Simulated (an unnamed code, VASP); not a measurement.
## Au (Gold) in two plane-wave programs

Wanted: the spread between two codes on one cell, functional and k mesh. The structure shown is frame 150 of VASP's trajectory.

Program: the unnamed code. Level of theory: plane waves, with VASP 6.6.1 beside it; single point at PBE. Results are calculated unless marked as measured.

**1. Set-up**

The cell holds 27 atoms: 27 Au. Cell: a = 8.817 Å, b = 8.817 Å, c = 8.817 Å, α = 60.0°, β = 60.0°, γ = 60.0°. It derives from Au (Gold).

**2. VASP: dynamics, PBE**

This run makes the geometry at which the two programs are then compared.

Lines of VASP's logs that name or quote its potential files are left out.

File INCAR:

```
SYSTEM = Au
PREC = Normal
ENCUT = 220
EDIFF = 1E-04
NELM = 120
ISMEAR = -1
SIGMA = 0.2758
LREAL = Auto
ALGO = VeryFast
GGA = PE
LWAVE = .FALSE.
LCHARG = .FALSE.
KPAR = 4
IBRION = 0
NSW = 150
POTIM = 2
TEBEG = 3200
TEEND = 3200
ISYM = 0
ISIF = 2
NELMIN = 4
MAXMIX = 40
NBLOCK = 1
RANDOM_SEED = 326780 0 0
NWRITE = 1
MDALGO = 1
ANDERSEN_PROB = 0
```

File POSCAR:

```
Au
1.0
    0.0000000000      6.2345337738      6.2345337738
    6.2345337738      0.0000000000      6.2345337738
    6.2345337738      6.2345337738      0.0000000000
Au
27
Direct
    0.0000000000      0.0000000000      0.0000000000
    0.0000000000      0.0000000000      0.3333333333
    0.0000000000      0.0000000000      0.6666666667
    0.0000000000      0.3333333333      0.0000000000
    0.0000000000      0.3333333333      0.3333333333
    0.0000000000      0.3333333333      0.6666666667
    0.0000000000      0.6666666667      0.0000000000
    0.0000000000      0.6666666667      0.3333333333
    0.0000000000      0.6666666667      0.6666666667
    0.3333333333      0.0000000000      0.0000000000
    0.3333333333      0.0000000000      0.3333333333
    0.3333333333      0.0000000000      0.6666666667
    0.3333333333      0.3333333333      0.0000000000
    0.3333333333      0.3333333333      0.3333333333
    0.3333333333      0.3333333333      0.6666666667
    0.3333333333      0.6666666667      0.0000000000
    0.3333333333      0.6666666667      0.3333333333
    0.3333333333      0.6666666667      0.6666666667
    0.6666666667      0.0000000000      0.0000000000
    0.6666666667      0.0000000000      0.3333333333
    0.6666666667      0.0000000000      0.6666666667
    0.6666666667      0.3333333333      0.0000000000
    0.6666666667      0.3333333333      0.3333333333
    0.6666666667      0.3333333333      0.6666666667
    0.6666666667      0.6666666667      0.0000000000
    0.6666666667      0.6666666667      0.3333333333
    0.6666666667      0.6666666667      0.6666666667
```

File KPOINTS:

```
Automatic mesh
0
Gamma
2 2 2
0 0 0
```

PAW data sets: Au (PBE family, release 64).

Run with:

```sh
$ mpirun -np 4 vasp_std
```

Numbers of over 12 decimals in the logs are rounded to 6 here.

Output:

```text
[banner, memory and clock lines left out]
running    4 mpi-ranks, on    1 nodes
 distrk:  each k-point on    1 cores,    4 groups
 distr:  one band on    1 cores,    1 groups

 POSCAR found type information on POSCAR Au
 POSCAR found :  1 types and      27 ions
 LDA part: xc-table for (Slater+PW92), standard interpolation
 POSCAR, INCAR and KPOINTS ok, starting setup
 FFT: planning ... GRIDC
 FFT: planning ... GRID_SOFT
 FFT: planning ... GRID
 WAVECAR not read
 prediction of wavefunctions initialized - no I/O
 entering main loop
       N       E                     dE             d eps       ncg     rms          rms(c)
RMM:   1     0.224488767578E+04    0.22449E+04   -0.72318E+04  1424   0.704E+02
RMM:   2     0.499446411241E+03   -0.17454E+04   -0.18682E+04  1424   0.228E+02
RMM:   3     0.805281508263E+02   -0.41892E+03   -0.43035E+03  1424   0.955E+01
RMM:   4    -0.381019479740E+02   -0.11863E+03   -0.95609E+02  1424   0.522E+01
RMM:   5    -0.762838877830E+02   -0.38182E+02   -0.27147E+02  1424   0.254E+01
RMM:   6    -0.890278741883E+02   -0.12744E+02   -0.89671E+01  1424   0.142E+01
RMM:   7    -0.923652796894E+02   -0.33374E+01   -0.28300E+01  1424   0.723E+00
RMM:   8    -0.934129023433E+02   -0.10476E+01   -0.86860E+00  1424   0.394E+00
RMM:   9    -0.937733822419E+02   -0.36048E+00   -0.33804E+00  2916   0.196E+00
RMM:  10    -0.938324417857E+02   -0.59060E-01   -0.55997E-01  2846   0.680E-01
RMM:  11    -0.938424684578E+02   -0.10027E-01   -0.90819E-02  2820   0.344E-01
RMM:  12    -0.938449112847E+02   -0.24428E-02   -0.24345E-02  2620   0.141E-01    0.398E+01
RMM:  13    -0.867599171668E+02    0.70850E+01   -0.18423E+01  5231   0.106E+01    0.246E+01
RMM:  14    -0.862887536081E+02    0.47116E+00   -0.20111E+00  4187   0.349E+00    0.100E+01
RMM:  15    -0.862321937158E+02    0.56560E-01   -0.10797E-01  2870   0.841E-01    0.112E+00
RMM:  16    -0.862320691736E+02    0.12454E-03   -0.38373E-03  2836   0.116E-01    0.191E-01
RMM:  17    -0.862321983380E+02   -0.12916E-03   -0.27361E-04  1808   0.434E-02    0.404E-02
RMM:  18    -0.862321937626E+02    0.45754E-05   -0.77094E-05  1620   0.188E-02
      1 T=  3200. E= -.75477744E+02 F= -.86232194E+02 E0= -.84876565E+02  EK= 0.10754E+02 SP= 0.00E+00 SK= 0.00E+00
[... from here on, the cycles between the ionic steps are left out ...]
      2 T=  3197. E= -.75478008E+02 F= -.86222621E+02 E0= -.84867154E+02  EK= 0.10745E+02 SP= 0.00E+00 SK= 0.00E+00
      3 T=  3188. E= -.75476593E+02 F= -.86191830E+02 E0= -.84836918E+02  EK= 0.10715E+02 SP= 0.00E+00 SK= 0.00E+00
    137 T=  1715. E= -.75470851E+02 F= -.81234300E+02 E0= -.79897661E+02  EK= 0.57634E+01 SP= 0.00E+00 SK= 0.00E+00
    138 T=  1681. E= -.75470712E+02 F= -.81121110E+02 E0= -.79786086E+02  EK= 0.56504E+01 SP= 0.00E+00 SK= 0.00E+00
    139 T=  1649. E= -.75470626E+02 F= -.81011319E+02 E0= -.79677917E+02  EK= 0.55407E+01 SP= 0.00E+00 SK= 0.00E+00
    140 T=  1617. E= -.75470525E+02 F= -.80906108E+02 E0= -.79574320E+02  EK= 0.54356E+01 SP= 0.00E+00 SK= 0.00E+00
    141 T=  1588. E= -.75470502E+02 F= -.80806744E+02 E0= -.79476532E+02  EK= 0.53362E+01 SP= 0.00E+00 SK= 0.00E+00
    142 T=  1560. E= -.75470456E+02 F= -.80714074E+02 E0= -.79385390E+02  EK= 0.52436E+01 SP= 0.00E+00 SK= 0.00E+00
    143 T=  1535. E= -.75470403E+02 F= -.80628919E+02 E0= -.79301702E+02  EK= 0.51585E+01 SP= 0.00E+00 SK= 0.00E+00
    144 T=  1512. E= -.75470402E+02 F= -.80552034E+02 E0= -.79226227E+02  EK= 0.50816E+01 SP= 0.00E+00 SK= 0.00E+00
    145 T=  1492. E= -.75470376E+02 F= -.80483848E+02 E0= -.79159383E+02  EK= 0.50135E+01 SP= 0.00E+00 SK= 0.00E+00
    146 T=  1474. E= -.75470366E+02 F= -.80424888E+02 E0= -.79101665E+02  EK= 0.49545E+01 SP= 0.00E+00 SK= 0.00E+00
    147 T=  1460. E= -.75470372E+02 F= -.80375556E+02 E0= -.79053472E+02  EK= 0.49052E+01 SP= 0.00E+00 SK= 0.00E+00
    148 T=  1448. E= -.75470334E+02 F= -.80335906E+02 E0= -.79014845E+02  EK= 0.48656E+01 SP= 0.00E+00 SK= 0.00E+00
    149 T=  1439. E= -.75470341E+02 F= -.80305918E+02 E0= -.78985764E+02  EK= 0.48356E+01 SP= 0.00E+00 SK= 0.00E+00
Information: wavefunction orthogonal band  167  0.8733
Information: wavefunction orthogonal band  175  0.8979
 bond charge predicted
 prediction of wavefunctions
       N       E                     dE             d eps       ncg     rms          rms(c)
RMM:   1    -0.802851426502E+02    0.20771E-01   -0.16386E-02  2846   0.140E-01    0.102E-02
RMM:   2    -0.802852489612E+02   -0.10631E-03   -0.11280E-03  2329   0.514E-02    0.579E-03
RMM:   3    -0.802852836934E+02   -0.34732E-04   -0.34283E-04  1826   0.198E-02    0.375E-03
RMM:   4    -0.802852880314E+02   -0.43380E-05   -0.43884E-05  1037   0.904E-03
    150 T=  1433. E= -.75470266E+02 F= -.80285288E+02 E0= -.78965915E+02  EK= 0.48150E+01 SP= 0.00E+00 SK= 0.00E+00
Information: wavefunction orthogonal band  175  0.8360
Information: wavefunction orthogonal band  178  0.8758
 bond charge predicted
 prediction of wavefunctions
 wavefunctions rotated
```

Parts of OUTCAR (step 2):

```text
ion  position               nearest neighbor table
   1  0.000  0.000  0.000-   2 2.94   3 2.94   4 2.94   6 2.94   7 2.94   8 2.94  10 2.94  12 2.94
                            16 2.94  19 2.94  20 2.94  22 2.94
   2  0.000  0.000  0.333-   1 2.94   4 2.94   5 2.94   8 2.94  10 2.94  11 2.94  17 2.94  20 2.94
                            23 2.94  21 2.94   9 2.94   3 2.94
   3  0.000  0.000  0.667-   1 2.94   6 2.94   7 2.94   9 2.94  12 2.94  18 2.94  19 2.94  21 2.94
                            24 2.94  11 2.94   5 2.94   2 2.94
   4  0.000  0.333  0.000-   1 2.94   2 2.94   5 2.94   6 2.94  10 2.94  13 2.94  15 2.94  22 2.94
                            23 2.94   9 2.94  25 2.94   7 2.94
   5  0.000  0.333  0.333-   2 2.94   4 2.94  11 2.94  13 2.94  14 2.94  23 2.94   3 2.94   7 2.94
                            24 2.94  26 2.94   6 2.94   8 2.94
   6  0.000  0.333  0.667-   1 2.94   3 2.94   4 2.94  12 2.94  15 2.94  22 2.94  24 2.94  14 2.94
                            27 2.94   5 2.94   8 2.94   9 2.94
   7  0.000  0.667  0.000-   1 2.94   3 2.94   8 2.94   9 2.94  16 2.94  18 2.94  19 2.94  25 2.94
                            26 2.94  13 2.94   5 2.94   4 2.94
   8  0.000  0.667  0.333-   1 2.94   2 2.94   7 2.94  16 2.94  17 2.94  20 2.94  26 2.94  14 2.94
                            27 2.94   6 2.94   5 2.94   9 2.94
   9  0.000  0.667  0.667-   3 2.94   7 2.94  18 2.94  21 2.94  25 2.94  27 2.94   4 2.94   2 2.94
                            15 2.94  17 2.94   6 2.94   8 2.94
  10  0.333  0.000  0.000-   1 2.94   2 2.94   4 2.94  11 2.94  12 2.94  13 2.94  15 2.94  16 2.94
                            17 2.94  21 2.94  25 2.94  19 2.94
  11  0.333  0.000  0.333-   2 2.94   5 2.94  10 2.94  13 2.94  14 2.94  17 2.94   3 2.94  18 2.94
                            19 2.94  26 2.94  20 2.94  12 2.94
  12  0.333  0.000  0.667-   1 2.94   3 2.94   6 2.94  10 2.94  15 2.94  16 2.94  18 2.94  14 2.94
                            27 2.94  20 2.94  21 2.94  11 2.94
  13  0.333  0.333  0.000-   4 2.94   5 2.94  10 2.94  11 2.94  14 2.94  15 2.94   7 2.94  18 2.94
                            19 2.94  24 2.94  22 2.94  16 2.94
  14  0.333  0.333  0.333-   5 2.94  11 2.94  13 2.94   6 2.94  12 2.94   8 2.94  16 2.94  20 2.94
                            22 2.94  15 2.94  17 2.94  23 2.94
  15  0.333  0.333  0.667-   4 2.94   6 2.94  10 2.94  12 2.94  13 2.94   9 2.94  21 2.94  17 2.94
                            18 2.94  14 2.94  23 2.94  24 2.94
  16  0.333  0.667  0.000-   1 2.94   7 2.94   8 2.94  10 2.94  12 2.94  17 2.94  18 2.94  14 2.94
                            27 2.94  22 2.94  25 2.94  13 2.94
  17  0.333  0.667  0.333-   2 2.94   8 2.94  10 2.94  11 2.94  16 2.94   9 2.94  25 2.94  14 2.94
                            18 2.94  23 2.94  15 2.94  26 2.94
  18  0.333  0.667  0.667-   3 2.94   7 2.94   9 2.94  12 2.94  16 2.94  13 2.94  11 2.94  15 2.94
                            17 2.94  24 2.94  26 2.94  27 2.94
  19  0.667  0.000  0.000-   1 2.94   3 2.94   7 2.94  20 2.94  21 2.94  22 2.94  24 2.94  25 2.94
                            26 2.94  11 2.94  13 2.94  10 2.94
  20  0.667  0.000  0.333-   1 2.94   2 2.94   8 2.94  19 2.94  22 2.94  23 2.94  26 2.94  14 2.94
                            27 2.94  12 2.94  21 2.94  11 2.94
  21  0.667  0.000  0.667-   3 2.94   9 2.94  19 2.94  24 2.94  25 2.94  27 2.94  23 2.94  10 2.94
                            15 2.94   2 2.94  12 2.94  20 2.94
  22  0.667  0.333  0.000-   1 2.94   4 2.94   6 2.94  19 2.94  20 2.94  23 2.94  24 2.94  14 2.94
                            27 2.94  16 2.94  25 2.94  13 2.94
  23  0.667  0.333  0.333-   2 2.94   4 2.94   5 2.94  20 2.94  22 2.94  21 2.94  25 2.94  15 2.94
                            17 2.94  24 2.94  14 2.94  26 2.94
  24  0.667  0.333  0.667-   3 2.94   6 2.94  19 2.94  21 2.94  22 2.94  13 2.94   5 2.94  18 2.94
                            15 2.94  23 2.94  26 2.94  27 2.94
  25  0.667  0.667  0.000-   7 2.94   9 2.94  19 2.94  21 2.94  26 2.94  27 2.94  10 2.94  23 2.94
                            17 2.94   4 2.94  22 2.94  16 2.94
  26  0.667  0.667  0.333-   7 2.94   8 2.94  19 2.94  20 2.94  25 2.94  11 2.94   5 2.94  18 2.94
                            23 2.94  24 2.94  17 2.94  27 2.94
  27  0.667  0.667  0.667-   9 2.94  21 2.94  25 2.94  12 2.94  16 2.94  20 2.94   8 2.94  22 2.94
                             6 2.94  24 2.94  18 2.94  26 2.94

 Found      8 irreducible k-points:

   k-points           NKPTS =      8   k-points in BZ     NKDIM =      8   number of bands    NBANDS=    178

   dimension x,y,z NGX =    32 NGY =   32 NGZ =   32
   dimension x,y,z NGXF=    64 NGYF=   64 NGZF=   64

   ENCUT  =  220.0 eV  16.17 Ry    4.02 a.u.  10.66 10.66 10.66*2*pi/ulx,y,z

   NELECT =     297.0000    total number of electrons

 k-points in reciprocal lattice and weights: Automatic mesh
   0.00000000  0.00000000  0.00000000       0.125
   0.50000000  0.00000000  0.00000000       0.125
   0.00000000  0.50000000  0.00000000       0.125
   0.00000000  0.00000000  0.50000000       0.125
   0.50000000  0.50000000  0.50000000       0.125
   0.50000000  0.50000000  0.00000000       0.125
   0.00000000  0.50000000  0.50000000       0.125
   0.50000000  0.00000000  0.50000000       0.125

 average (electrostatic) potential at core
       1 -64.8163       2 -64.8961       3 -64.9030       4 -64.7902       5 -64.9306
       6 -64.7874       7 -64.9364       8 -64.9894       9 -65.0123      10 -64.8472
      11 -64.7316      12 -64.9391      13 -64.9351      14 -64.8881      15 -64.8505
      16 -64.9798      17 -64.7193      18 -64.8021      19 -65.0741      20 -64.8083
      21 -65.0091      22 -64.8168      23 -64.7191      24 -64.7660      25 -65.0381
      26 -64.8976      27 -65.0525

 E-fermi :   8.6663

 k-point     1 :       0.0000    0.0000    0.0000
  band No.  band energies     occupation
    ...
    146       6.9195      1.99646
    147       6.9374      1.99622
    148       6.9853      1.99550
    149       7.0402      1.99451
    150       7.2089      1.98991
    151      10.7284      0.00113
    152      10.7460      0.00106
    153      10.9019      0.00060
    154      10.9751      0.00046
    155      10.9872      0.00044
    ...

 k-point     2 :       0.5000    0.0000    0.0000
  band No.  band energies     occupation
    ...
    146       8.2479      1.64024
    147       8.3348      1.53783
    148       8.3884      1.46512
    149       8.4865      1.31496
    150       8.6194      1.08484
    151       9.2997      0.18285
    152       9.4700      0.10295
    153       9.6865      0.04830
    154       9.8707      0.02507
    155       9.8977      0.02275
    ...

 k-point     3 :       0.0000    0.5000    0.0000
  band No.  band energies     occupation
    ...
    146       8.1562      1.72818
    147       8.2114      1.67763
    148       8.2767      1.60844
    149       8.3278      1.54669
    150       8.5018      1.28981
    151       9.5060      0.09090
    152       9.5932      0.06709
    153       9.6628      0.05253
    154       9.8069      0.03148
    155      10.0358      0.01385
    ...

  Total       20.3925393      9.9547200     14.8326544     -0.7713766     -0.2587042     -3.7235759
  in kB       67.4124248     32.9077121     49.0328931     -2.5499701     -0.8552086    -12.3091722
  external PRESSURE =      49.7843433 kB  Pullay stress =       0.0000000 kB

  energy-cutoff  :      220.00
  volume of cell :      484.67
      direct lattice vectors                 reciprocal lattice vectors
     0.000000000  6.234533774  6.234533774    -0.080198459  0.080198459  0.080198459
     6.234533774  0.000000000  6.234533774     0.080198459 -0.080198459  0.080198459
     6.234533774  6.234533774  0.000000000     0.080198459  0.080198459 -0.080198459

 POSITION                                       TOTAL-FORCE (eV/Angst)
 -----------------------------------------------------------------------------------
      6.21087      6.21789      0.10936        -0.054162      0.160270      0.183312
      2.25877      8.01172      5.76692         0.215751      0.650409      2.026554
      4.19718      4.20777      0.11898        -0.058091     -0.756729     -0.387491
      1.93222      0.29235      1.90327         0.399148     -0.918280      0.237697
      4.16468      8.06484      8.43127        -0.203878      0.913338     -1.461890
      6.12580      3.88526      2.35892         1.086956      1.283490     -1.069164
     10.16373      6.55941      4.36389        -0.280458     -0.274926      1.298154
      6.38312      8.07207     10.29237        -0.534873     -0.166947      0.603199
      8.49095     10.14560     10.29950        -1.682127      1.823209      1.672050
      6.15798      2.17065      8.25237         1.434946      0.875988      0.274802
      2.23983      3.97811      1.82232        -1.645842     -0.363006      0.578881
     10.20274      6.16551      8.14760         1.499148     -0.923107      1.492965
      8.20751      8.26759      4.17492        -0.337040      1.544419     -0.178591
      4.10015      3.96455      3.99906        -0.559543      0.322456      0.831646
      6.22786      6.52131      4.03934         0.159600     -1.608215     -0.091310
     10.36761      8.46033      6.69750         1.483817     -0.235640     -2.564831
      6.42593      4.05157      5.69633        -0.508244      0.351586      1.241596
      8.14007      6.51252      6.48596        -0.893312     -0.807102     -0.934780
     11.93128     10.85289     10.45896         3.134274     -1.619808      1.710212
      1.99270      5.90795      4.24172         0.174942     -0.981892     -0.996874
      4.35986      8.45172      4.11127         0.991387     -0.589444      0.922127
      2.34923      3.96470      6.20737        -1.195920      1.648450      0.280521
      4.41316      6.04532      5.96156        -0.383227      0.032527      0.825493
      6.33209      8.62298      6.29655        -0.424948     -0.494127     -0.126842
     10.24006     10.77772      8.63723        -0.920737     -0.038640     -4.062908
      6.06482      6.16302      8.41612         1.754613      0.388138     -2.146660
      8.65224      8.23161      8.57267        -2.672362     -0.241892     -0.161175
 -----------------------------------------------------------------------------------
    total drift:                               -0.020182     -0.025479     -0.003307

  FREE ENERGIE OF THE ION-ELECTRON SYSTEM (eV)
  ---------------------------------------------------
  free  energy   TOTEN  =       -80.2852880314 eV

  energy  without entropy=      -77.6465417605  energy(sigma->0) =      -78.96591490

[... 3 further parts left out ...]
```

This run has no spin polarisation. Its electron count is odd, so without a moment it is a metal by construction. The k-mesh is coarse for a metal.

(Continued in part 2 of 2.)

[Lines on the potential files, build, host, timing and source positions are cut from VASP's logs without a mark.]

[Logs are printed without paths, hosts, clocks, repeated set-up lines and the standing remarks that a program may print on its own settings, such as how far it seeks lower states.]

[Hosts, paths, dates, database ids (printed as entryN), source tags and the programs' standing remarks are cut or masked in the printed files.]
